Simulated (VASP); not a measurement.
A run of VASP 6.6.1 is set up as follows.

File INCAR:

```
SYSTEM = LaIn
ALGO     = Normal         ! electronic algorithm
EDIFF    = 1E-6           ! SCF threshold, eV
ENCUT    = 520            ! plane-wave cutoff, eV
GGA      = PS             ! functional
ISIF     = 2              ! what is computed and relaxed
ISMEAR   = -1             ! smearing method
LASPH    = .True.         ! aspherical terms in the spheres
LCHARG   = .True.         ! write CHGCAR
LELF     = .True.         ! ELF
LREAL    = .False.        ! projectors in reciprocal space
LVHAR    = .True.       
LWAVE    = .False.        ! write WAVECAR
NBANDS   = 19             ! bands
NELM     = 100            ! most SCF steps
PREC     = Accurate       ! precision mode
SIGMA    = 0.05           ! smearing width, eV
```

KPOINTS

```
k-points
0
Gamma
  7 7 7
  0 0 0
```

File POSCAR:

```
LaIn
1.0
    3.8956855473      0.0000000000      0.0000000000
    0.0000000000      3.8956855473      0.0000000000
    0.0000000000      0.0000000000      3.8956855473
La In
1 1
Direct
    0.5000000000      0.5000000000      0.5000000000
    0.0000000000      0.0000000000      0.0000000000
```

Potentials or basis: VASP PAW PBE potentials, release 64 (La, In_d).

Run with:

```sh
$ cat potpaw_PBE.64/La/POTCAR potpaw_PBE.64/In_d/POTCAR > POTCAR
$ mpirun -np 1 vasp_std > vasp.out
```

Predict the pressure.

-0.1 GPa.

What does it give for the band gap on the k mesh?

Zero (bands 12 and 13 overlap by 1.46 eV).

Caveat: the PAW data sets were made with another functional, which shifts forces and pressure a little; spin-orbit coupling is left out, which moves the levels of the heavy elements.

Cost: the PBEsol single point behind this (2 atoms in its input) took 35 s of wall time on one MPI rank of Intel Xeon Platinum 8375C (Ice Lake). The host was shared with other jobs.
